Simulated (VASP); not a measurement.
# CaH3Pd (Pm-3m) in VASP: a series of runs

One crystal, CaH3Pd, is run at these levels: RPBE, vdW-DF2, revPBE+D3(BJ); tasks: density of states, electric field gradients.

Everything below comes from runs of VASP 6.6.1. Logs are shortened: lines on timing, memory, paths and dates and some standing lists are left out, and cuts for length are marked.

## Step 1: The crystal as given

The structure is cubic, space group Pm-3m (No. 221). Conventional cell: a = 3.707 Å, b = 3.707 Å, c = 3.707 Å, α = 90.00°, β = 90.00°, γ = 90.00°. Pd (site symmetry m-3m) is surrounded by 6 H at 1.85 Å. Around Ca (site symmetry m-3m) lie 12 H at 2.62 Å. H (site symmetry 4/mmm) has 2 Pd at 1.85 Å as nearest neighbours.

The cell comes from a database or a generator and needn't be the stable form of this composition.

## Step 2: Density of states, RPBE, spin-orbit coupling, no magnetisation (atoms moved at random, drawn with an rms of 0.15 Å)

POSCAR reads:

```
CaH3Pd
3.7067
    1.000004367766      0.000000000000      0.000000000000
    0.000000000000      1.000004367766      0.000000000000
    0.000000000000      0.000000000000      1.000004367766
Pd Ca H
1 1 3
Direct
    0.0064590000      0.0318310000      0.0088610000
    0.4767860000      0.4772580000      0.4981800000
   -0.0047280000     -0.0086330000      0.4986160000
    0.0468850000      0.5141430000      0.0072250000
    0.5126080000     -0.0574000000      0.0253890000
```

INCAR.step1 reads:

```
SYSTEM = CaH3Pd
ALGO     = Normal         ! electronic algorithm
EDIFF    = 1E-6           ! SCF threshold, eV
ENCUT    = 520            ! plane-wave cutoff, eV
GGA      = RP             ! functional
GGA_COMPAT= .False.      
ISIF     = 2              ! what is computed and relaxed
ISMEAR   = 2              ! smearing method
LASPH    = .True.         ! aspherical terms in the spheres
LCHARG   = .True.         ! write CHGCAR
LMAXMIX  = 4              ! l up to which the mixer works
LREAL    = .False.        ! projectors in reciprocal space
LSORBIT  = .True.         ! spin-orbit coupling
LWAVE    = .False.        ! write WAVECAR
MAGMOM   = 0 0 0 0 0 0 0 0 0 0 0 0 0 0 0 ! initial moments
NBANDS   = 38             ! bands
NELM     = 60             ! most SCF steps
PREC     = Accurate       ! precision mode
SIGMA    = 0.2            ! smearing width, eV
```

KPOINTS.step1 reads:

```
k-points
0
Gamma
  5 5 5
  0 0 0
```

INCAR.step2 reads:

```
SYSTEM = CaH3Pd
ALGO     = Normal         ! electronic algorithm
EDIFF    = 1E-6           ! SCF threshold, eV
ENCUT    = 520            ! plane-wave cutoff, eV
GGA      = RP             ! functional
GGA_COMPAT= .False.      
ICHARG   = 11             ! starting density
ISIF     = 2              ! what is computed and relaxed
ISMEAR   = -5             ! smearing method
LASPH    = .True.         ! aspherical terms in the spheres
LCHARG   = .False.        ! write CHGCAR
LMAXMIX  = 4              ! l up to which the mixer works
LORBIT   = 11             ! projections on sites
LREAL    = .False.        ! projectors in reciprocal space
LSORBIT  = .True.         ! spin-orbit coupling
LWAVE    = .False.        ! write WAVECAR
MAGMOM   = 0 0 0 0 0 0 0 0 0 0 0 0 0 0 0 ! initial moments
NBANDS   = 38             ! bands
NEDOS    = 1001           ! points of the DOS
NELM     = 60             ! most SCF steps
PREC     = Accurate       ! precision mode
SIGMA    = 0.2            ! smearing width, eV
```

KPOINTS.step2 reads:

```
k-points
0
Gamma
  8 8 8
  0 0 0
```

Potentials or basis: VASP PAW PBE potentials, release 64 (Pd, Ca_sv, H).

Command:

```console
cat potpaw_PBE.64/Pd/POTCAR potpaw_PBE.64/Ca_sv/POTCAR potpaw_PBE.64/H/POTCAR > POTCAR
cp INCAR.step1 INCAR
cp KPOINTS.step1 KPOINTS
mpirun -np 1 vasp_ncl > vasp.out
cp INCAR.step2 INCAR
cp KPOINTS.step2 KPOINTS
mpirun -np 1 vasp_ncl > vasp.out
```

OUTCAR:

```text
SYSTEM = CaH3Pd
   EDIFF = 1E-6
   ENCUT = 520
   GGA = RP
   ICHARG = 11
   ISIF = 2
   ISMEAR = -5
   LASPH = .True.
   LORBIT = 11
   LREAL = .False.
   LSORBIT = .True.
   NELM = 60
   PREC = Accurate

 ion  position               nearest neighbor table
   1  0.006  0.032  0.009-   4 1.79   3 1.82   5 1.86   3 1.90   5 1.91   4 1.92   2 3.01   2 3.06
                             2 3.14   2 3.19   2 3.25   2 3.29
   2  0.477  0.477  0.498-   1 3.01   1 3.06   1 3.14   1 3.19   1 3.25   1 3.29
   3  0.995  0.991  0.499-   1 1.82   1 1.90
   4  0.047  0.514  0.007-   1 1.79   1 1.92
   5  0.513  0.943  0.025-   1 1.86   1 1.91

  LATTYP: Found a simple cubic cell.
 ALAT       =     3.7067161900

  Lattice vectors:

 A1 = (   3.7067161900,   0.0000000000,   0.0000000000)
 A2 = (   0.0000000000,   3.7067161900,   0.0000000000)
 A3 = (   0.0000000000,   0.0000000000,   3.7067161900)

Analysis of symmetry for initial positions (statically):
=====================================================================
 Subroutine PRICEL returns:
 Original cell was already a primitive cell.

 Routine SETGRP: Setting up the symmetry group for a
 simple cubic supercell.

 Subroutine GETGRP returns: Found  1 space group operations
 (whereof  1 operations were pure point group operations)
 out of a pool of 48 trial point group operations.

The static configuration has the point symmetry C_1 .

Analysis of symmetry for dynamics (positions and initial velocities):
=====================================================================
 Subroutine PRICEL returns:
 Original cell was already a primitive cell.

 Routine SETGRP: Setting up the symmetry group for a
 simple cubic supercell.

 Subroutine GETGRP returns: Found  1 space group operations
 (whereof  1 operations were pure point group operations)
 out of a pool of 48 trial point group operations.

The dynamic configuration has the point symmetry C_1 .

Analysis of structural, dynamic, and magnetic symmetry:
=====================================================================
 Subroutine PRICEL returns:
 Original cell was already a primitive cell.

 Routine SETGRP: Setting up the symmetry group for a
 simple cubic supercell.

 Subroutine GETGRP returns: Found  1 space group operations
 (whereof  1 operations were pure point group operations)
 out of a pool of 48 trial point group operations.

The overall configuration has the point symmetry C_1 .

 Subroutine INISYM returns: Found  1 space group operations
 (whereof  1 operations are pure point group operations),
 and found     1 'primitive' translations

----------------------------------------------------------------------------------------

                                     Primitive cell

  volume of cell :      50.9293

  direct lattice vectors                    reciprocal lattice vectors
     3.706716190  0.000000000  0.000000000     0.269780568  0.000000000  0.000000000
     0.000000000  3.706716190  0.000000000     0.000000000  0.269780568  0.000000000
     0.000000000  0.000000000  3.706716190     0.000000000  0.000000000  0.269780568

  length of vectors
     3.706716190  3.706716190  3.706716190     0.269780568  0.269780568  0.269780568

  position of ions in fractional coordinates (direct lattice)
     0.006459000  0.031831000  0.008861000
     0.476786000  0.477258000  0.498180000
     0.995272000  0.991367000  0.498616000
     0.046885000  0.514143000  0.007225000
     0.512608000  0.942600000  0.025389000

  ion indices of the primitive-cell ions
   primitive index   ion index
                 1           1
                 2           2
[... 93 lines left out ...]
   EFERMI_NEDOS =   21; number of points for ismear=-14 and -15
   IALGO  =     38    algorithm
   IMIX   =      4    mixing-type and parameters
     AMIX     =   0.40;   BMIX     =  1.00
     AMIX_MAG =   1.60;   BMIX_MAG =  1.00
  volume/ion in A,a.u.               =      10.19        68.74
  Fermi-wavevector in a.u.,A,eV,Ry     =   1.256015  2.373524 21.464188  1.577573
  Thomas-Fermi vector in A             =   2.389743
   LORBIT       =     11    0 simple, 1 ext, 2 COOP (PROOUT), +10 PAW based schemes
   GGA     = RP    functional components
   LHFCALC =     F    Hartree Fock is set to
   AEXX    =    0.0000 exact exchange contribution
   IVDW    =     0    specifies the selected vdW correction
   LEPSILON=     F    determine dielectric tensor
   LRPA    =     F    only Hartree local field effects (RPA)
 Fermi weights with tetrahedron method with Bloechl corrections
  energy-cutoff  :      520.00
  volume of cell :       50.93
 maximum number of plane-waves:      2812

 number of electron      23.0000002 magnetization       0.0000001      0.0000001      0.0000001

 Free energy of the ion-electron system (eV)
  ---------------------------------------------------
  ext. energy  EPLUGINS =         0.00000000
  ---------------------------------------------------
  free energy    TOTEN  =       -18.75269608 eV

  energy without entropy =      -18.75269608  energy(sigma->0) =      -18.75269608

 E-fermi :   5.9336     XC(G=0): -10.4027

 val. band max:        5.9952182963   @ k =  -0.2500   0.5000   0.0000
 cond. band min:       5.8910822469   @ k =   0.1250  -0.2500  -0.2500
 fundamental gap:     -0.1041360494
 Fermi energy:         5.9335866424

 k-point     1 :       0.0000    0.0000    0.0000
  band No.  band energies     occupation
      1     -35.6060      1.00000
      2     -35.6060      1.00000
      3     -16.7757      1.00000
      4     -16.7757      1.00000
      5     -16.4023      1.00000
      6     -16.4023      1.00000
[... 901 lines left out ...]
     34      10.8857      0.00000
     35      11.0651      0.00000

 [... further k-points ...]

 [bands above 35 left out]

------------------------ aborting loop because EDIFF is reached ----------------------------------------

  FORCE on cell =-STRESS in cart. coord.  units (eV):
  Direction    XX          YY          ZZ          XY          YZ          ZX
  --------------------------------------------------------------------------------------
  -------------------------------------------------------------------------------------
  Total        1.3575754      1.3498449      1.3959103      0.2154902     -0.0103922      0.0582483
  in kB       42.7077353     42.4645416     43.9137070      6.7790697     -0.3269255      1.8324246
  external PRESSURE =      43.0286613 kB  Pullay stress =       0.0000000 kB

 VOLUME and BASIS-vectors are now :
 -----------------------------------------------------------------------------
  energy-cutoff  :      520.00
  volume of cell :       50.93
      direct lattice vectors                 reciprocal lattice vectors
     3.706716190  0.000000000  0.000000000     0.269780568  0.000000000  0.000000000
     0.000000000  3.706716190  0.000000000     0.000000000  0.269780568  0.000000000
     0.000000000  0.000000000  3.706716190     0.000000000  0.000000000  0.269780568

 POSITION                                       TOTAL-FORCE (eV/Angst)
 -----------------------------------------------------------------------------------
      0.02394      0.11799      0.03285        -0.021531     -0.973191     -0.130229
      1.76731      1.76906      1.84661         0.429874      0.325231      0.149154
      3.68919      3.67472      1.84823         0.014787      0.208566      0.198082
      0.17379      1.90578      0.02678        -0.322585     -0.080175     -0.051935
      1.90009      3.49395      0.09411        -0.100545      0.519568     -0.165072
 -----------------------------------------------------------------------------------
    total drift:                               -0.002729     -0.003027      0.001787

  FREE ENERGIE OF THE ION-ELECTRON SYSTEM (eV)
  ---------------------------------------------------
  free  energy   TOTEN  =       -18.7526960761 eV

  energy  without entropy=      -18.7526960761  energy(sigma->0) =      -18.75269608

 Spin-Orbit-Coupling matrix elements

 Ion:    1  E_soc:     -0.0641146
 l=   1
     0.0000000    -0.0025137    -0.0024559
    -0.0025137     0.0000000    -0.0024599
    -0.0024559    -0.0024599     0.0000000
 l=   2
     0.0000000    -0.0013687     0.0000000    -0.0013722    -0.0069162
    -0.0013687     0.0000000    -0.0051353    -0.0013501    -0.0016822
     0.0000000    -0.0051353     0.0000000    -0.0051206     0.0000000
    -0.0013722    -0.0013501    -0.0051206     0.0000000    -0.0016826
    -0.0069162    -0.0016822     0.0000000    -0.0016826     0.0000000
 l=   3
     0.0000000     0.0000000     0.0000000     0.0000000     0.0000000     0.0000000     0.0000000
     0.0000000     0.0000000     0.0000000     0.0000000     0.0000000     0.0000000     0.0000000
     0.0000000     0.0000000     0.0000000     0.0000000     0.0000000     0.0000000     0.0000000
     0.0000000     0.0000000     0.0000000     0.0000000     0.0000000     0.0000000     0.0000000
[... 69 lines left out ...]
 l=   2
     0.0000000     0.0000000     0.0000000     0.0000000     0.0000000
     0.0000000     0.0000000     0.0000000     0.0000000     0.0000000
     0.0000000     0.0000000     0.0000000     0.0000000     0.0000000
     0.0000000     0.0000000     0.0000000     0.0000000     0.0000000
     0.0000000     0.0000000     0.0000000     0.0000000     0.0000000
 l=   3
     0.0000000     0.0000000     0.0000000     0.0000000     0.0000000     0.0000000     0.0000000
     0.0000000     0.0000000     0.0000000     0.0000000     0.0000000     0.0000000     0.0000000
     0.0000000     0.0000000     0.0000000     0.0000000     0.0000000     0.0000000     0.0000000
     0.0000000     0.0000000     0.0000000     0.0000000     0.0000000     0.0000000     0.0000000
     0.0000000     0.0000000     0.0000000     0.0000000     0.0000000     0.0000000     0.0000000
     0.0000000     0.0000000     0.0000000     0.0000000     0.0000000     0.0000000     0.0000000
     0.0000000     0.0000000     0.0000000     0.0000000     0.0000000     0.0000000     0.0000000

 total charge

# of ion       s       p       d       tot
------------------------------------------
    1        0.513   0.618   8.604   9.736
    2        2.029   5.857   0.257   8.143
    3        0.511   0.020   0.000   0.531
    4        0.513   0.020   0.000   0.533
    5        0.504   0.018   0.000   0.523
--------------------------------------------------
tot          4.070   6.534   8.861  19.465

 magnetization (x)

# of ion       s       p       d       tot
------------------------------------------
    1       -0.000   0.000   0.000  -0.000
    2       -0.000   0.000   0.000  -0.000
    3        0.000   0.000   0.000   0.000
    4        0.000   0.000   0.000   0.000
    5       -0.000  -0.000   0.000  -0.000
--------------------------------------------------
tot         -0.000   0.000   0.000  -0.000

 magnetization (y)

# of ion       s       p       d       tot
------------------------------------------
    1       -0.000   0.000  -0.000   0.000
    2       -0.000  -0.000  -0.000  -0.000
    3        0.000   0.000   0.000   0.000
    4       -0.000   0.000   0.000  -0.000
    5        0.000   0.000   0.000   0.000
--------------------------------------------------
tot         -0.000   0.000  -0.000  -0.000

 magnetization (z)

# of ion       s       p       d       tot
------------------------------------------
    1        0.000  -0.000   0.000   0.000
    2        0.000  -0.000   0.000   0.000
    3       -0.000  -0.000   0.000  -0.000
    4       -0.000  -0.000   0.000  -0.000
    5       -0.000  -0.000   0.000  -0.000
--------------------------------------------------
tot          0.000  -0.000   0.000   0.000
```

Wall time 25 min (1 thread of AMD EPYC 7R43 (Zen 3), shared host); peak memory 1.3 GiB.

What came out:

| Property | Result |
| --- | --- |
| Valence electrons inside the program's atomic spheres | Pd 9.74; Ca 8.14; H 0.53, 0.52 |

Caveat: the PAW data sets were made with another functional, which shifts forces and pressure a little.

(Part 1 of 2 ends here.)
